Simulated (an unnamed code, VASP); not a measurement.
# ZnSe (Stilleite): VASP beside the unnamed code, part 2 of 2

Wanted: the spread between two codes on one cell, functional and k mesh. The cell is taken from a series of runs on this material, whose earlier steps may have relaxed, scaled, displaced or heated it; both programs get it as it stands.

VASP 6.6.1 and the unnamed code.

So far: Starting point; the unnamed code: zone-centre phonons, PBE.

**3. VASP: zone-centre phonons, PBE**

Level of this step: PBE; plane waves and PAW (Zn, Se) (VASP).

The same cell, functional and mesh now go to VASP, with its own data sets.

Lines of VASP's logs that name or quote its potential files are left out.

INCAR

```
SYSTEM = ZnSe
PREC = Accurate
ENCUT = 500
EDIFF = 1E-08
NELM = 120
ISMEAR = 0
SIGMA = 0.01
LREAL = .FALSE.
ALGO = Normal
GGA = PE
NBANDS = 15
LORBIT = 11
LWAVE = .FALSE.
LCHARG = .FALSE.
ISIF = 2
IBRION = 8
LEPSILON = .TRUE.
LASPH = .TRUE.
GGA_COMPAT = .FALSE.
EFERMI = MIDGAP
KPAR = 2
```

POSCAR

```
ZnSe
1.0
    0.0309008999      2.8685522729      2.8685522729
    2.8685522729      0.0309008999      2.8685522729
    2.8685522729      2.8685522729      0.0309008999
Zn Se
1 1
Direct
    0.9991111682      0.9991111682      0.9991111682
    0.7508888318      0.7508888318      0.7508888318
```

KPOINTS

```
Automatic mesh
0
Gamma
12 12 12
0 0 0
```

Potentials, in the order of the species: Zn and Se (PBE family, release 64).

Run with:

```console
> mpirun -np 2 vasp_std
```

Numbers of over 12 decimals in the logs are rounded to 6 here.

The program printed:

```text
[banner, memory and clock lines left out]
running    2 mpi-ranks, on    1 nodes
 distrk:  each k-point on    1 cores,    2 groups
 distr:  one band on    1 cores,    1 groups

 POSCAR found type information on POSCAR ZnSe
 POSCAR found :  2 types and       2 ions
 LDA part: xc-table for (Slater+PW92), standard interpolation
 POSCAR, INCAR and KPOINTS ok, starting setup
 FFT: planning ... GRIDC
 FFT: planning ... GRID_SOFT
 FFT: planning ... GRID
 WAVECAR not read
 entering main loop
       N       E                     dE             d eps       ncg     rms          rms(c)
DAV:   1     0.852413481704E+02    0.85241E+02   -0.86561E+03  5677   0.132E+03
DAV:   2    -0.827763984689E+00   -0.86069E+02   -0.81129E+02  6237   0.253E+02
DAV:   3    -0.627149766247E+01   -0.54437E+01   -0.54207E+01  6895   0.632E+01
DAV:   4    -0.631744069144E+01   -0.45943E-01   -0.45937E-01  6783   0.623E+00
DAV:   5    -0.631766336642E+01   -0.22267E-03   -0.22267E-03  7294   0.397E-01    0.458E+00
DAV:   6    -0.604653377594E+01    0.27113E+00   -0.56866E-01  8392   0.250E+01    0.351E+00
DAV:   7    -0.602836516240E+01    0.18169E-01   -0.16074E-01  6237   0.371E+00    0.149E+00
DAV:   8    -0.602826629478E+01    0.98868E-04   -0.44814E-03  7375   0.649E-01    0.444E-01
DAV:   9    -0.602852494362E+01   -0.25865E-03   -0.10884E-03  6608   0.258E-01    0.682E-02
DAV:  10    -0.602862365612E+01   -0.98713E-04   -0.15345E-04  6994   0.973E-02    0.184E-02
DAV:  11    -0.602862816204E+01   -0.45059E-05   -0.29657E-05  6391   0.412E-02    0.533E-03
DAV:  12    -0.602862938091E+01   -0.12189E-05   -0.33575E-06  7217   0.118E-02    0.357E-03
DAV:  13    -0.602862943690E+01   -0.55988E-07   -0.57751E-07  6489   0.629E-03    0.730E-04
DAV:  14    -0.602862948070E+01   -0.43797E-07   -0.57033E-08  7319   0.359E-03    0.567E-04
DAV:  15    -0.602862947603E+01    0.46625E-08   -0.90874E-09  5026   0.191E-03
   1 F= -.60286295E+01 E0= -.60286295E+01  d E =0.000000E+00
 Linear response reoptimize wavefunctions to high precision
DAV:   1    -0.602862948350E+01   -0.74635E-08   -0.89907E-10  5194   0.315E-04
DAV:   2    -0.602862948350E+01   -0.31832E-11   -0.12186E-10  3360   0.111E-04
 Linear response G [H, r] |phi>, progress :
  Direction:   1
       N       E                     dE             d eps       ncg     rms
RMM:   1    -0.510491610979E+02   -0.51049E+02    0.17668E+02  9304   0.674E+01
RMM:   2    -0.525626692004E+02   -0.15135E+01   -0.86069E+00  9743   0.216E+01
RMM:   3    -0.527122669802E+02   -0.14960E+00   -0.33121E-01 10090   0.422E+00
RMM:   4    -0.527185146788E+02   -0.62477E-02   -0.24389E-02 10754   0.812E-01
RMM:   5    -0.527182006800E+02    0.31400E-03   -0.29812E-03 10812   0.202E-01
RMM:   6    -0.527181315166E+02    0.69163E-04   -0.87896E-04 11125   0.532E-02
RMM:   7    -0.527180846779E+02    0.46839E-04   -0.27056E-04 10967   0.163E-02
RMM:   8    -0.527180707364E+02    0.13941E-04   -0.12632E-04  9533   0.537E-03
RMM:   9    -0.527180665507E+02    0.41858E-05   -0.78704E-05  8611   0.207E-03
RMM:  10    -0.527180639607E+02    0.25900E-05   -0.46531E-05  7952   0.980E-04
RMM:  11    -0.527180636036E+02    0.35713E-06   -0.41631E-05  7096   0.633E-04
RMM:  12    -0.527180617012E+02    0.19024E-05   -0.28696E-05  6456   0.514E-04
RMM:  13    -0.527180612157E+02    0.48547E-06   -0.13190E-05  5714   0.483E-04
RMM:  14    -0.527180621218E+02   -0.90610E-06   -0.33664E-05  5142   0.468E-04
RMM:  15    -0.527180621450E+02   -0.23222E-07   -0.22221E-05  4697   0.469E-04
 Linear response G [H, r] |phi>, progress :
  Direction:   2
       N       E                     dE             d eps       ncg     rms
RMM:   1    -0.541278021249E+02   -0.54128E+02    0.12782E+02  9334   0.648E+01
RMM:   2    -0.568503030326E+02   -0.27225E+01   -0.80892E+00  9655   0.203E+01
RMM:   3    -0.569362770802E+02   -0.85974E-01   -0.25752E-01 10199   0.386E+00
RMM:   4    -0.569433237874E+02   -0.70467E-02   -0.35021E-02 10780   0.752E-01
RMM:   5    -0.569417008985E+02    0.16229E-02   -0.20776E-03 10752   0.187E-01
RMM:   6    -0.569418098934E+02   -0.10899E-03   -0.17196E-03 11077   0.500E-02
RMM:   7    -0.569416373401E+02    0.17255E-03    0.12806E-04 10994   0.155E-02
RMM:   8    -0.569416485643E+02   -0.11224E-04   -0.40443E-04  9526   0.535E-03
RMM:   9    -0.569416331566E+02    0.15408E-04   -0.38718E-04  8605   0.214E-03
RMM:  10    -0.569416328741E+02    0.28249E-06   -0.39626E-04  7986   0.108E-03
RMM:  11    -0.569416314231E+02    0.14510E-05   -0.41218E-04  6915   0.739E-04
RMM:  12    -0.569416310849E+02    0.33822E-06   -0.40178E-04  6262   0.605E-04
RMM:  13    -0.569416313795E+02   -0.29457E-06   -0.40138E-04  5720   0.574E-04
RMM:  14    -0.569416324791E+02   -0.10997E-05   -0.40565E-04  5264   0.555E-04
RMM:  15    -0.569416293267E+02    0.31524E-05   -0.37551E-04  4908   0.555E-04
 Linear response G [H, r] |phi>, progress :
  Direction:   3
       N       E                     dE             d eps       ncg     rms
[...]
Direction:   1
       N       E                     dE             d eps       ncg     rms          rms(c)
RMM:   1    -0.818957817120E+00   -0.81896E+00   -0.33256E+00  8227   0.360E+00
RMM:   2    -0.888146552834E+00   -0.69189E-01   -0.14023E-02  9959   0.689E-01
RMM:   3    -0.888456468493E+00   -0.30992E-03   -0.40402E-04  9927   0.102E-01
[...]
RMM:   5    -0.891131054891E+00   -0.17933E-01   -0.14003E-03 24507   0.227E-01    0.330E-02
RMM:   6    -0.892196692659E+00   -0.10656E-02   -0.50117E-05 23518   0.466E-02    0.200E-02
RMM:   7    -0.893301003852E+00   -0.11043E-02   -0.16073E-05 24472   0.255E-02    0.172E-03
RMM:   8    -0.893457631381E+00   -0.15663E-03   -0.94047E-07 26107   0.454E-03    0.121E-03
RMM:   9    -0.893448625716E+00    0.90057E-05   -0.44513E-07 25839   0.159E-03    0.248E-04
RMM:  10    -0.893454530118E+00   -0.59044E-05   -0.88027E-08 24631   0.375E-04    0.122E-04
RMM:  11    -0.893452909253E+00    0.16209E-05   -0.27820E-08 22693   0.233E-04    0.180E-05
RMM:  12    -0.893452140430E+00    0.76882E-06   -0.79568E-08 17224   0.669E-05    0.652E-06
 change of polarisation eV/A/(eV/A) component  1 :     1.642     0.303    -0.291
 dielectric tensor                  component  1 :     7.396     1.179    -1.133
 Linear response to external field, progress :
  Direction:   2
       N       E                     dE             d eps       ncg     rms          rms(c)
RMM:   1    -0.797257641139E+00   -0.79726E+00   -0.32859E+00 20559   0.354E+00
RMM:   2    -0.869671935197E+00   -0.72414E-01   -0.14691E-02 25048   0.688E-01    0.141E+00
RMM:   3    -0.840448777203E+00    0.29223E-01   -0.25093E-02 24383   0.849E-01    0.781E-01
RMM:   4    -0.873211425673E+00   -0.32763E-01   -0.31014E-02 25153   0.935E-01    0.165E-01
RMM:   5    -0.891126978118E+00   -0.17916E-01   -0.13676E-03 24513   0.227E-01    0.329E-02
RMM:   6    -0.892194324621E+00   -0.10673E-02   -0.32524E-05 23516   0.467E-02    0.200E-02
RMM:   7    -0.893300029187E+00   -0.11057E-02   -0.15182E-05 24467   0.255E-02    0.171E-03
RMM:   8    -0.893455683534E+00   -0.15565E-03    0.44548E-07 26112   0.452E-03    0.121E-03
RMM:   9    -0.893446775154E+00    0.89084E-05    0.18250E-07 25829   0.159E-03    0.245E-04
RMM:  10    -0.893452686238E+00   -0.59111E-05    0.43918E-07 24623   0.371E-04    0.122E-04
RMM:  11    -0.893451111366E+00    0.15749E-05    0.18008E-07 22664   0.233E-04    0.177E-05
RMM:  12    -0.893450332172E+00    0.77919E-06    0.18234E-07 17138   0.659E-05    0.663E-06
 change of polarisation eV/A/(eV/A) component  2 :     0.199     1.642    -0.187
 dielectric tensor                  component  2 :     0.775     7.396    -0.730
 Linear response to external field, progress :
  Direction:   3
       N       E                     dE             d eps       ncg     rms          rms(c)
RMM:   1    -0.797928721862E+00   -0.79793E+00   -0.32926E+00 20539   0.354E+00
RMM:   2    -0.869661700840E+00   -0.71733E-01   -0.14689E-02 25052   0.688E-01    0.141E+00
RMM:   3    -0.840440313775E+00    0.29221E-01   -0.25051E-02 24370   0.849E-01    0.781E-01
RMM:   4    -0.873197148690E+00   -0.32757E-01   -0.30884E-02 25144   0.935E-01    0.165E-01
RMM:   5    -0.891122373302E+00   -0.17925E-01   -0.13621E-03 24493   0.227E-01    0.329E-02
RMM:   6    -0.892196626359E+00   -0.10743E-02   -0.42896E-05 23518   0.466E-02    0.200E-02
RMM:   7    -0.893299931774E+00   -0.11033E-02   -0.12009E-05 24465   0.255E-02    0.172E-03
RMM:   8    -0.893456387839E+00   -0.15646E-03    0.36832E-07 26088   0.453E-03    0.121E-03
RMM:   9    -0.893447691692E+00    0.86961E-05   -0.15793E-07 25830   0.159E-03    0.248E-04
RMM:  10    -0.893453571459E+00   -0.58798E-05   -0.70239E-08 24635   0.374E-04    0.123E-04
RMM:  11    -0.893451981208E+00    0.15903E-05   -0.40161E-08 22672   0.232E-04    0.180E-05
RMM:  12    -0.893451203690E+00    0.77752E-06   -0.10926E-07 17199   0.661E-05    0.665E-06
 change of polarisation eV/A/(eV/A) component  3 :     0.302    -0.290     1.642
 dielectric tensor                  component  3 :     1.177    -1.131     7.396
 Linear response DOF=           2
 Linear response progress:
  Degree of freedom:   1/  2
       N       E                     dE             d eps       ncg     rms          rms(c)
RMM:   1    -0.211678112735E+00   -0.21168E+00   -0.15825E-02 19984   0.195E+00
RMM:   2    -0.210167086560E+00    0.15110E-02   -0.22316E-03 22748   0.340E-01    0.808E-02
RMM:   3    -0.209861373379E+00    0.30571E-03   -0.26882E-05 25770   0.429E-02    0.490E-02
RMM:   4    -0.209443599540E+00    0.41777E-03   -0.19438E-05 26281   0.309E-02    0.258E-03
RMM:   5    -0.209452900869E+00   -0.93013E-05   -0.24626E-08 27635   0.451E-03    0.808E-04
RMM:   6    -0.209448984527E+00    0.39163E-05   -0.10898E-07 27753   0.151E-03    0.416E-04
RMM:   7    -0.209447882397E+00    0.11021E-05    0.15258E-08 26692   0.632E-04    0.588E-05
RMM:   8    -0.209447967426E+00   -0.85029E-07   -0.18850E-10 28549   0.134E-04    0.250E-05
RMM:   9    -0.209448062994E+00   -0.95569E-07    0.51056E-10 27361   0.696E-05    0.511E-06
RMM:  10    -0.209448062641E+00    0.35343E-09   -0.28406E-09 26833   0.182E-05    0.360E-06
 first order change of Fermi-energy  -0.33823E+00
 force on displaced ion       1 direction 1 :  -5.363   0.064   0.064
 Born effective charge ion    1 direction 1 :   2.087   0.018   0.018
 Linear response progress:
  Degree of freedom:   2/  2
       N       E                     dE             d eps       ncg     rms          rms(c)
RMM:   1    -0.824533254923E-01   -0.82453E-01    0.10672E-01 34502   0.167E+00
RMM:   2    -0.819835127869E-01    0.46981E-03   -0.29358E-03 22419   0.456E-01    0.111E-01
RMM:   3    -0.822271173416E-01   -0.24360E-03   -0.13182E-04 25041   0.906E-02    0.621E-02
RMM:   4    -0.826544159627E-01   -0.42730E-03   -0.37599E-05 25222   0.449E-02    0.768E-03
RMM:   5    -0.826753506745E-01   -0.20935E-04   -0.80227E-07 25368   0.842E-03    0.422E-03
RMM:   6    -0.826661551293E-01    0.91955E-05   -0.37132E-08 25185   0.236E-03    0.151E-03
RMM:   7    -0.826645601094E-01    0.15950E-05   -0.72648E-08 24835   0.992E-04    0.206E-04
RMM:   8    -0.826667436874E-01   -0.21836E-05   -0.69368E-09 25741   0.239E-04    0.544E-05
RMM:   9    -0.826667048097E-01    0.38878E-07   -0.10776E-08 24695   0.126E-04    0.107E-05
RMM:  10    -0.826666123197E-01    0.92490E-07   -0.10320E-08 26532   0.238E-05    0.675E-06
RMM:  11    -0.826666375534E-01   -0.25234E-07   -0.11463E-08 23951   0.128E-05    0.242E-06
RMM:  12    -0.826666460675E-01   -0.85141E-08   -0.11194E-08 22415   0.679E-06    0.515E-07
 first order change of Fermi-energy   0.33872E+00
 force on displaced ion       2 direction 1 :  -5.321   0.056   0.056
 Born effective charge ion    2 direction 1 :  -2.092  -0.018  -0.018
 Born effective charges drift removed
 Linear response finished
```

OUTCAR, selected parts (step 3):

```text
ion  position               nearest neighbor table
   1  0.999  0.999  0.999-   2 2.47   2 2.47   2 2.47   2 2.48
   2  0.751  0.751  0.751-   1 2.47   1 2.47   1 2.47   1 2.48

  LATTYP: Found a trigonal (rhomboedric) cell.
 ALAT       =     4.0568632156
 COS(alpha) =     0.5107426641

 Subroutine GETGRP returns: Found  6 space group operations
 (whereof  6 operations were pure point group operations)

The static configuration has the point symmetry C_3v.

 Found    189 irreducible k-points:

   k-points           NKPTS =    189   k-points in BZ     NKDIM =    189   number of bands    NBANDS=     15

   dimension x,y,z NGX =    30 NGY =   30 NGZ =   30
   dimension x,y,z NGXF=    60 NGYF=   60 NGZF=   60

   ENCUT  =  500.0 eV  36.75 Ry    6.06 a.u.   7.40  7.40  7.40*2*pi/ulx,y,z

   NELECT =      18.0000    total number of electrons

 k-points in reciprocal lattice and weights: Automatic mesh
   0.00000000  0.00000000  0.00000000       0.001
   0.08333333  0.00000000  0.00000000       0.003
   0.16666667  0.00000000  0.00000000       0.003
   0.25000000  0.00000000 -0.00000000       0.003
   0.33333333  0.00000000 -0.00000000       0.003
   0.41666667 -0.00000000 -0.00000000       0.003
   0.50000000  0.00000000 -0.00000000       0.002
   0.08333333  0.08333333 -0.00000000       0.003
   0.16666667  0.08333333  0.00000000       0.007
[...]
-0.41666667  0.50000000  0.41666667       0.003
   0.50000000  0.50000000  0.50000000       0.001

 average (electrostatic) potential at core
       1 -37.2187       2 -56.1021

  Total        0.3003822      0.3003822      0.3003822     -0.1200164     -0.1200164     -0.1200164
  in kB       10.3619405     10.3619405     10.3619405     -4.1400685     -4.1400685     -4.1400685
  external PRESSURE =      10.3619405 kB  Pullay stress =       0.0000000 kB

  energy-cutoff  :      500.00
  volume of cell :       46.45
      direct lattice vectors                 reciprocal lattice vectors
     0.030900900  2.868552273  2.868552273    -0.177146020  0.175258088  0.175258088
     2.868552273  0.030900900  2.868552273     0.175258088 -0.177146020  0.175258088
     2.868552273  2.868552273  0.030900900     0.175258088  0.175258088 -0.177146020

 POSITION                                       TOTAL-FORCE (eV/Angst)
 -----------------------------------------------------------------------------------
      5.76288      5.76288      5.76288        -0.000344     -0.000344     -0.000344
      4.33113      4.33113      4.33113         0.000344      0.000344      0.000344
 -----------------------------------------------------------------------------------
    total drift:                                0.000656      0.000656      0.000656

 MACROSCOPIC STATIC DIELECTRIC TENSOR (including local field effects in DFT)
 ------------------------------------------------------
           7.395635     0.022916     0.022916
           0.022916     7.395635     0.022916
           0.022916     0.022916     7.395635
 ------------------------------------------------------

 PIEZOELECTRIC TENSOR (including local field effects)  for field in x, y, z        (C/m^2)
          XX          YY          ZZ          XY          YZ          ZX
  --------------------------------------------------------------------------------
  x    -0.01943     0.01403     0.01403     0.00142     0.71445     0.00142
  y     0.01403    -0.01943     0.01403     0.00142     0.00142     0.71445
  z     0.01403     0.01403    -0.01943     0.71445     0.00142     0.00142

 BORN EFFECTIVE CHARGES (including local field effects) (in |e|, cummulative output)
 ---------------------------------------------------------------------------------
 ion    1
    1     2.08939     0.01801     0.01801
    2     0.01801     2.08939     0.01801
    3     0.01801     0.01801     2.08939
 ion    2
    1    -2.08939    -0.01801    -0.01801
    2    -0.01801    -2.08939    -0.01801
    3    -0.01801    -0.01801    -2.08939

 Eigenvectors and eigenvalues of the dynamical matrix
 ----------------------------------------------------

   1 f  =    6.076817 THz    38.181765 2PiTHz  202.700786 cm-1    25.131683 meV
             X         Y         Z           dx          dy          dz
      5.762879  5.762879  5.762879    -0.513462   -0.020567    0.534029
      4.331131  4.331131  4.331131     0.465145    0.018631   -0.483776

   2 f  =    6.076817 THz    38.181765 2PiTHz  202.700786 cm-1    25.131683 meV
             X         Y         Z           dx          dy          dz
      5.762879  5.762879  5.762879     0.320196   -0.604769    0.284573
      4.331131  4.331131  4.331131    -0.290065    0.547860   -0.257795

   3 f  =    5.973971 THz    37.535568 2PiTHz  199.270231 cm-1    24.706349 meV
             X         Y         Z           dx          dy          dz
      5.762879  5.762879  5.762879     0.427490    0.427490    0.427490
      4.331131  4.331131  4.331131    -0.388053   -0.388053   -0.388053

   4 f/i=    0.007443 THz     0.046763 2PiTHz    0.248258 cm-1     0.030780 meV
             X         Y         Z           dx          dy          dz
      5.762879  5.762879  5.762879     0.388053    0.388053    0.388053
      4.331131  4.331131  4.331131     0.427490    0.427490    0.427490

   5 f/i=    0.013736 THz     0.086306 2PiTHz    0.458183 cm-1     0.056807 meV
             X         Y         Z           dx          dy          dz
      5.762879  5.762879  5.762879    -0.303834    0.547059   -0.243224
      4.331131  4.331131  4.331131    -0.335396    0.603885   -0.268489

   6 f/i=    0.013736 THz     0.086306 2PiTHz    0.458183 cm-1     0.056807 meV
             X         Y         Z           dx          dy          dz
      5.762879  5.762879  5.762879    -0.456270   -0.034993    0.491263
      4.331131  4.331131  4.331131    -0.503666   -0.038628    0.542294

 MACROSCOPIC STATIC DIELECTRIC TENSOR IONIC CONTRIBUTION
 ------------------------------------------------------
           3.186395     0.092008     0.092008
           0.092008     3.186395     0.092008
           0.092008     0.092008     3.186395
 ------------------------------------------------------

 ELASTIC MODULI CONTR FROM IONIC RELAXATION (kBar)
 Direction    XX          YY          ZZ          XY          YZ          ZX
 --------------------------------------------------------------------------------
 XX          -0.5777     -0.5687     -0.5687      4.8471      6.1043      4.9157
 YY          -0.5687     -0.5777     -0.5687      4.9157      4.8471      6.1043
 ZZ          -0.5687     -0.5687     -0.5777      6.1043      4.9157      4.8471
 XY           4.8471      4.9157      6.1043   -160.6341      6.9189      6.9189
 YZ           6.1043      4.8471      4.9157      6.9189   -160.6341      6.9189
 ZX           4.9157      6.1043      4.8471      6.9189      6.9189   -160.6341
 --------------------------------------------------------------------------------

 PIEZOELECTRIC TENSOR IONIC CONTR  for field in x, y, z        (C/m^2)
          XX          YY          ZZ          XY          YZ          ZX
  --------------------------------------------------------------------------------
  x     0.02715     0.02220     0.02220     0.02395    -0.67178    -0.01404
  y     0.02220     0.02715     0.02220    -0.01404     0.02395    -0.67178
  z     0.02220     0.02220     0.02715    -0.67178    -0.01404     0.02395
```

**4. Differences**

Known differences besides the potentials themselves: fixed occupations in the unnamed code, narrow Gaussian smearing in VASP; VASP's response is taken on the typed mesh, the unnamed code refines its own for the field response alone; the data sets hold 28 valence electrons in the unnamed code (on its PAW soft_1 files) and 18 in VASP; the cutoff is 420 eV in the unnamed code and 500 eV in VASP. Total energies have different zeros and are not compared.

Both answers:

```csv
quantity,unnamed code,VASP,difference
ε∞ xx,7.32,7.40,-1.01 %
ε∞ yy,7.32,7.40,-1.01 %
ε∞ zz,7.32,7.40,-1.01 %
Born charge of Zn1 (mean of the diagonal) (e),2.08,2.09,-0.01
Born charge of Se2 (mean of the diagonal) (e),-2.08,-2.09,+0.01
optical mode 1 (cm⁻¹),197.2,199.3,-1.05 %
optical mode 2 to 3 (cm⁻¹),200.4,202.7,-1.12 %
```

Modes are paired by rising frequency, not by their patterns, so a pair may set unlike modes beside each other; they are those without the splitting of longitudinal modes.

**5. What came out**

* r.m.s. difference of the optical zone-centre modes, each program's sorted by frequency (zone-centre phonons, PBE): 2.2 cm⁻¹
* difference in optical mode 2 to 3 (zone-centre phonons, PBE): -1.1 %

In words: The r.m.s. difference of the optical zone-centre modes, each program's sorted by frequency is 2.2 cm⁻¹ (zone-centre phonons, PBE). The data sets hold unlike numbers of valence electrons (28 in the unnamed code and 18 in VASP), so part of the differences may come from the potentials. Among the rows given in per cent, the largest difference of the zone-centre phonons, PBE pair is in optical mode 2 to 3, -1.1 %. How closely two codes agree says nothing of how well the functional describes the real material.

[Lines on the potential files, build, host, timing and source positions are cut from VASP's logs without a mark.]

[Logs are printed without paths, hosts, clocks, repeated set-up lines and the standing remarks that a program may print on its own settings, such as how far it seeks lower states.]

[Hosts, paths, dates, database ids (printed as entryN), source tags and the programs' standing remarks are cut or masked in the printed files.]

[VASP runs that did not converge can be left out without a line of their own.]
